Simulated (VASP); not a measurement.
# A VASP study of Fe5SiB2 (rev-vdW-DF2): structure first, properties next, part 6 of 8

What structure and properties does rev-vdW-DF2 give Fe5SiB2, and how near are they to the measured ones? The start is a computed cell from the Materials Project.

VASP 6.6.1; rev-vdW-DF2, spin-polarised from a ferromagnetic start; plane waves and PAW (Fe, Si, B).

Still holding for the runs below: The magnetic state follows from one typed start and may not be the lowest.

So far, moment of the cell, from the last line of the log (μB): step 2 (full relaxation (rev-vdW-DF2)) 15.6. The relaxed cell has a = 5.470, c = 10.199 Å (conventional setting).

## Step 6: Total and projected DOS (rev-vdW-DF2)

A density of states needs more k-points than a total energy; ISMEAR = -5 takes tetrahedra, and LORBIT projects the states on the PAW spheres. The mesh is finer than in the run before.

File INCAR:

```
SYSTEM = Fe5SiB2
PREC = Accurate
ENCUT = 420
EDIFF = 1E-06
NELM = 100
ISMEAR = -5
SIGMA = 0.2
LREAL = .FALSE.
ALGO = Normal
GGA = MK
AGGAC = 0
LUSE_VDW = .TRUE.
PARAM1 = 0.1234
PARAM2 = 0.711357
ZAB_VDW = -1.8867
LASPH = .TRUE.
NBANDS = 104
ISPIN = 2
MAGMOM = 1.559 1.559 1.559 1.559 1.559 1.559 1.559 1.559 1.886 1.886 -0.071 -0.071 -0.103 -0.103 -0.103 -0.103
LMAXMIX = 4
LORBIT = 11
LWAVE = .FALSE.
LCHARG = .FALSE.
KPAR = 8
NEDOS = 2001
```

File POSCAR:

```
Fe5SiB2
1.0
   -2.7352438825      2.7352438825      5.0993441308
    2.7352438825     -2.7352438825      5.0993441308
    2.7352438825      2.7352438825     -5.0993441308
Fe Si B
10 2 4
Direct
    0.5308303156      0.0308303156      0.8347453457
    0.1960849699      0.6960849699      0.1652546543
    0.0308303156      0.1960849699      0.5000000000
    0.6960849699      0.5308303156      0.5000000000
    0.4691696844      0.9691696844      0.1652546543
    0.8039150301      0.3039150301      0.8347453457
    0.9691696844      0.8039150301      0.5000000000
    0.3039150301      0.4691696844      0.5000000000
    0.5000000000      0.5000000000      0.0000000000
    0.0000000000      0.0000000000      0.0000000000
    0.2500000000      0.2500000000      0.0000000000
    0.7500000000      0.7500000000      0.0000000000
    0.8788964707      0.3788964707      0.2577929414
    0.1211035293      0.6211035293      0.7422070586
    0.3788964707      0.1211035293      0.5000000000
    0.6211035293      0.8788964707      0.5000000000
```

File KPOINTS:

```
Automatic mesh
0
Gamma
9 9 9
0 0 0
```

Potentials, in the order of the species: Fe, Si and B (PBE family, release 64).

Run with:

```console
mpirun -np 8 vasp_std
```

The log of the run:

```text
[... set-up lines as in an earlier step ...]
 entering main loop
       N       E                     dE             d eps       ncg     rms          rms(c)
DAV:   1     0.818272393084E+03    0.81827E+03   -0.30952E+04 31504   0.989E+02
DAV:   2    -0.181515768979E+02   -0.83642E+03   -0.74910E+03 31200   0.271E+02
DAV:   3    -0.119455709573E+03   -0.10130E+03   -0.83989E+02 32384   0.111E+02
DAV:   4    -0.124701111562E+03   -0.52454E+01   -0.51113E+01 37072   0.286E+01
DAV:   5    -0.124775726442E+03   -0.74615E-01   -0.74518E-01 36848   0.306E+00    0.521E+01
DAV:   6    -0.119518282414E+03    0.52574E+01   -0.94656E+01 40440   0.998E+01    0.499E+01
DAV:   7    -0.132070062302E+03   -0.12552E+02   -0.80891E+01 37344   0.115E+02    0.728E+01
DAV:   8    -0.102694301097E+03    0.29376E+02   -0.24309E+01 42472   0.640E+01    0.224E+01
DAV:   9    -0.101024327500E+03    0.16700E+01   -0.79635E+00 46720   0.281E+01    0.108E+01
DAV:  10    -0.100765013591E+03    0.25931E+00   -0.20532E+00 39136   0.119E+01    0.553E+00
DAV:  11    -0.100856886565E+03   -0.91873E-01   -0.29802E-01 36584   0.311E+00    0.411E+00
DAV:  12    -0.100946097898E+03   -0.89211E-01   -0.99275E-02 48384   0.234E+00    0.209E+00
DAV:  13    -0.100961228728E+03   -0.15131E-01   -0.24834E-02 46096   0.993E-01    0.109E+00
DAV:  14    -0.100959718552E+03    0.15102E-02   -0.42046E-03 46072   0.558E-01    0.542E-01
DAV:  15    -0.100960934758E+03   -0.12162E-02   -0.18976E-03 50864   0.403E-01    0.286E-01
DAV:  16    -0.100961156654E+03   -0.22190E-03   -0.12872E-03 35912   0.228E-01    0.196E-01
DAV:  17    -0.100961102199E+03    0.54455E-04   -0.65350E-05 44376   0.717E-02    0.144E-01
DAV:  18    -0.100961059058E+03    0.43140E-04   -0.38602E-05 48776   0.459E-02    0.875E-02
DAV:  19    -0.100961038448E+03    0.20610E-04   -0.15527E-05 46056   0.357E-02    0.454E-02
DAV:  20    -0.100961033910E+03    0.45380E-05   -0.10654E-05 40440   0.193E-02    0.208E-02
DAV:  21    -0.100961034018E+03   -0.10801E-06   -0.22118E-06 26264   0.758E-03
   1 F= -.10096103E+03 E0= -.10096103E+03  d E =0.000000E+00  mag=    15.8180
 -----------------------------------------------------------------------------
|                                                                             |
|           W    W    AA    RRRRR   N    N  II  N    N   GGGG   !!!           |
|           W    W   A  A   R    R  NN   N  II  NN   N  G    G  !!!           |
|           W    W  A    A  R    R  N N  N  II  N N  N  G       !!!           |
|           W WW W  AAAAAA  RRRRR   N  N N  II  N  N N  G  GGG   !            |
|           WW  WW  A    A  R   R   N   NN  II  N   NN  G    G                |
|           W    W  A    A  R    R  N    N  II  N    N   GGGG   !!!           |
|                                                                             |
|     Tetrahedron method does not include variations of the Fermi             |
|     occupations, so forces and stress will be inaccurate. We suggest        |
|     using a different smearing scheme ISMEAR = 1 or 2 for metals in         |
|     relaxations.                                                            |
|                                                                             |
 -----------------------------------------------------------------------------
```

Elapsed: 9.3 min, on 8 MPI ranks of Intel Xeon 6975P-C (Granite Rapids), shared host; peak memory 14 GiB; 74 min of CPU time.

From OUTCAR (step 6):

```text
   k-points           NKPTS =     75   k-points in BZ     NKDIM =     75   number of bands    NBANDS=    104

   NELECT =     100.0000    total number of electrons

 E-fermi :   7.8988

 spin component 1
 k-point     1 :       0.0000    0.0000    0.0000
  band No.  band energies     occupation
    ...
     55       7.0885      1.00000
     56       7.1204      1.00000
     57       7.3942      1.00000
     58       7.4982      1.00000
     59       7.7957      1.19201
     60       8.3674      0.00000
     61       8.3674      0.00000
     62       8.4946      0.00000
     63       8.4946      0.00000
     64       9.0333      0.00000
    ...

 k-point     2 :       0.1111    0.0000   -0.0000
  band No.  band energies     occupation
    ...
     54       7.1295      1.00000
     55       7.1550      1.00000
     56       7.2379      1.00000
     57       7.4403      1.00000
     58       7.5044      1.00000
     59       7.8873      0.46560
     60       8.2373      0.00000
     61       8.3169      0.00000
     62       8.4674      0.00000
     63       8.5943      0.00000
    ...

Total vdW correction in eV:     13.3459205

  Total        0.1708608      0.1708608      0.4392332      0.0000000     -0.0000000     -0.0000000
  in kB        1.7938519      1.7938519      4.6114695      0.0000000     -0.0000000     -0.0000000
  external PRESSURE =       2.7330578 kB  Pullay stress =       0.0000000 kB

 POSITION                                       TOTAL-FORCE (eV/Angst)
 -----------------------------------------------------------------------------------
      0.91561      3.65085     -1.39255        -0.002792     -0.002792     -0.031038
      1.81963     -0.91561      3.70679         0.002792      0.002792     -0.031038
      1.81963      0.91561     -1.39255         0.002792     -0.002792     -0.031038
      0.91561      1.81963      3.70679        -0.002792      0.002792     -0.031038
      1.81963     -0.91561      6.49190         0.002792      0.002792      0.031038
      0.91561      3.65085      1.39255        -0.002792     -0.002792      0.031038
      0.91561      1.81963      6.49190        -0.002792      0.002792      0.031038
      1.81963      0.91561      1.39255         0.002792     -0.002792      0.031038
      0.00000      0.00000      5.09934        -0.000000      0.000000      0.000000
      0.00000      0.00000      0.00000        -0.000000      0.000000      0.000000
      0.00000      0.00000      2.54967        -0.000000      0.000000      0.000000
      0.00000      0.00000      7.64902        -0.000000      0.000000      0.000000
     -0.66250      2.07275      5.09934        -0.006837     -0.006837     -0.000000
      3.39774      0.66250      0.00000         0.006837      0.006837      0.000000
      0.66250      2.07275      0.00000         0.006837     -0.006837      0.000000
      2.07275      0.66250      5.09934        -0.006837      0.006837      0.000000
 -----------------------------------------------------------------------------------
    total drift:                                0.000000     -0.000000      0.000000

  FREE ENERGIE OF THE ION-ELECTRON SYSTEM (eV)
  ---------------------------------------------------
  free  energy   TOTEN  =      -100.9610340178 eV

  energy  without entropy=     -100.9610340178  energy(sigma->0) =     -100.96103402

Total vdW correction in eV:     13.3458961

 magnetization (x)
# of ion       s       p       d       tot
------------------------------------------
    1        0.001  -0.012   1.593   1.582
    2        0.001  -0.012   1.593   1.582
    3        0.001  -0.012   1.593   1.582
    4        0.001  -0.012   1.593   1.582
    5        0.001  -0.012   1.593   1.582
    6        0.001  -0.012   1.593   1.582
    7        0.001  -0.012   1.593   1.582
    8        0.001  -0.012   1.593   1.582
    9       -0.003  -0.011   1.908   1.894
   10       -0.003  -0.011   1.908   1.894
   11       -0.012  -0.058   0.000  -0.070
   12       -0.012  -0.058   0.000  -0.070
   13       -0.018  -0.085   0.000  -0.103
   14       -0.018  -0.085   0.000  -0.103
   15       -0.018  -0.085   0.000  -0.103
   16       -0.018  -0.085   0.000  -0.103
--------------------------------------------------
tot         -0.094  -0.577  16.564  15.892

[... 7 parts as in an earlier step ...]

[... 14 further parts left out ...]
```

With tetrahedra the forces and stress of a metal are not exact derivatives of the energy.

This step gave:

```yaml
scf_cycles: 21
irreducible_k_points: 75
free_energy_toten: -100.9610 eV
fermi_energy: 7.899 eV
pressure: 0.2733 GPa
moment_of_the_cell_from_the_last_line_of_the_log: 15.82 μB
dos_at_the_fermi_level: 14.65 states/eV/cell
```

The density of states has structure finer than the step of the table below, so its rows give means over 0.5 eV, whole bins alone (the curve runs from -12.0 to 2.54 eV). Peaks (eV: height): total up -4.06: 14.0, -3.44: 23.5, -2.89: 14.3, -1.38: 21.7; total down -2.21: 17.4, -1.86: 14.9, 0.34: 15.3, 0.82: 13.3; Fe d up -3.44: 18.9, -2.89: 11.1, -1.38: 20.6, -0.83: 12.6; Fe d down -2.21: 14.5, -1.86: 11.6, 0.34: 14.5, 0.82: 12.5; Fe p up -4.82: 0.602, -4.06: 1.21, -3.44: 1.18, -2.89: 0.999.

States under -12.0 eV and over 2.5 eV are left out. Density of states against energy, zero at the Fermi level; means over each step; 7 of 16 lines; values in states/eV/cell:

| energy (eV) | total up | total down | Fe d up | Fe d down | Fe p up | Fe p down | B p up |
| --- | --- | --- | --- | --- | --- | --- | --- |
| -11.5 | 0.796 | 0.793 | 0.0174 | 0.0155 | 0.0554 | 0.0547 | 0.0146 |
| -11.0 | 0.887 | 0.890 | 0.0354 | 0.0311 | 0.0840 | 0.0836 | 0.0262 |
| -10.5 | 1.36 | 1.33 | 0.1000 | 0.0826 | 0.159 | 0.156 | 0.0575 |
| -10.0 | 1.11 | 1.08 | 0.111 | 0.0925 | 0.126 | 0.124 | 0.0464 |
| -9.5 | 2.01 | 1.85 | 0.194 | 0.138 | 0.258 | 0.238 | 0.0496 |
| -9.0 | 1.28 | 1.48 | 0.172 | 0.158 | 0.180 | 0.211 | 0.0273 |
| -8.5 | 0.358 | 0.238 | 0.0569 | 0.0275 | 0.0433 | 0.0315 | 0.0193 |
| -8.0 | 1.66 | 0.813 | 0.430 | 0.139 | 0.180 | 0.0986 | 0.0910 |
| -7.5 | 2.05 | 2.86 | 0.550 | 0.626 | 0.265 | 0.375 | 0.0984 |
| -7.0 | 1.36 | 0.243 | 0.349 | 0.0526 | 0.0976 | 0.0313 | 0.165 |
| -6.5 | 2.04 | 1.97 | 0.598 | 0.391 | 0.160 | 0.164 | 0.228 |
| -6.0 | 3.68 | 1.99 | 1.38 | 0.463 | 0.302 | 0.193 | 0.441 |
| -5.5 | 3.05 | 3.38 | 1.40 | 0.994 | 0.236 | 0.335 | 0.314 |
| -5.0 | 4.65 | 2.29 | 2.52 | 0.808 | 0.353 | 0.227 | 0.441 |
| -4.5 | 5.15 | 3.32 | 2.91 | 1.30 | 0.457 | 0.368 | 0.506 |
| -4.0 | 10.8 | 4.59 | 6.73 | 2.00 | 0.930 | 0.512 | 0.848 |
| -3.5 | 13.2 | 8.60 | 10.3 | 4.16 | 0.754 | 1.06 | 0.346 |
| -3.0 | 10.6 | 6.05 | 8.30 | 3.30 | 0.651 | 0.642 | 0.174 |
| -2.5 | 5.14 | 6.06 | 4.26 | 4.54 | 0.255 | 0.376 | 0.0712 |
| -2.0 | 7.15 | 13.2 | 6.55 | 10.5 | 0.0688 | 0.722 | 0.0718 |
| -1.5 | 16.0 | 6.34 | 15.1 | 5.20 | 0.131 | 0.300 | 0.0894 |
| -1.0 | 11.8 | 3.26 | 11.1 | 2.86 | 0.160 | 0.0598 | 0.0798 |
| -0.5 | 6.95 | 6.27 | 6.28 | 5.69 | 0.197 | 0.0710 | 0.0758 |
| 0.0 | 4.26 | 10.7 | 3.24 | 9.94 | 0.313 | 0.107 | 0.205 |
| 0.5 | 3.64 | 11.6 | 2.47 | 11.0 | 0.346 | 0.113 | 0.268 |
| 1.0 | 2.73 | 11.2 | 1.65 | 10.5 | 0.313 | 0.175 | 0.280 |
| 1.5 | 1.98 | 6.08 | 1.07 | 5.04 | 0.269 | 0.300 | 0.242 |
| 2.0 | 2.11 | 4.44 | 1.14 | 3.28 | 0.257 | 0.305 | 0.239 |

The finer mesh and the other smearing move the Fermi level by +0.00 eV from the 6×6×6 run, a small shift, which tests the Fermi level alone. Of the states within 0.3 eV of the Fermi level, the largest shares in the PAW spheres are Fe d 88 %. The rest lies in smaller channels or between the spheres.

[end of part 6 of 8]

[Lines on the potential files, build, host, timing and source positions are cut from VASP's logs without a mark.]

[Logs are printed without paths, hosts, clocks, repeated set-up lines and the standing remarks that a program may print on its own settings, such as how far it seeks lower states.]

[Hosts, paths, dates, database ids (printed as entryN), source tags and the programs' standing remarks are cut or masked in the printed files.]

[A measured line is paired with the nearest computed mode of its activity, which favours agreement.]

[In band tables of VASP the shares of atoms and orbitals are scaled to a sum of 1 inside the atoms' spheres.]
